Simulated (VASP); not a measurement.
Input of a VASP 6.6.1 run:

INCAR

```
SYSTEM = ZrTiTe4
  PREC = Accurate
  ENCUT = 520
  EDIFF = 1E-7
  ISMEAR = -1
  SIGMA = 0.05
  LREAL = .FALSE.
  LASPH = .TRUE.
  NELM = 60
  ALGO = Normal
  ISIF = 2
  LWAVE = .FALSE.
  LCHARG = .FALSE.
  GGA = PE
  NBANDS = 33
```

KPOINTS

```
Automatic mesh
0
G
  4 7 4
  0 0 0
```

Contents of POSCAR:

```
ZrTiTe4
1.0
    6.7925548946      0.0000000000      0.0000000000
    0.0000000000      3.9248841800      0.0000000000
   -0.0140301729      0.0000000000      6.8685878869
Te Zr Ti
4 1 1
Direct
    0.6780590000      0.0010360000      0.7417680000
    0.3272550000      0.0007540000      0.2562720000
    0.1563380000      0.5060070000      0.7522930000
    0.8483100000      0.4836680000      0.2489810000
    0.4949580000      0.4953190000      0.0002610000
    0.0008840000      0.0016430000     -0.0045920000
```

Potentials or basis: VASP PAW PBE potentials, release 64 (Te, Zr_sv, Ti_sv).

The run is started by

```console
$ cat potpaw_PBE.64/Te/POTCAR potpaw_PBE.64/Zr_sv/POTCAR potpaw_PBE.64/Ti_sv/POTCAR > POTCAR
$ mpirun -np 1 vasp_std > vasp.out
```

(1) Predict the pressure.

(2) What does it give for the largest force?

## Answers

(1) -0.3 GPa.

(2) 0.409 eV/Å.

The PBE single point behind this (6 atoms in its input) needed 6.6 min of wall time on one MPI rank of AMD EPYC 7R13 (Zen 3). The host was shared with other jobs.
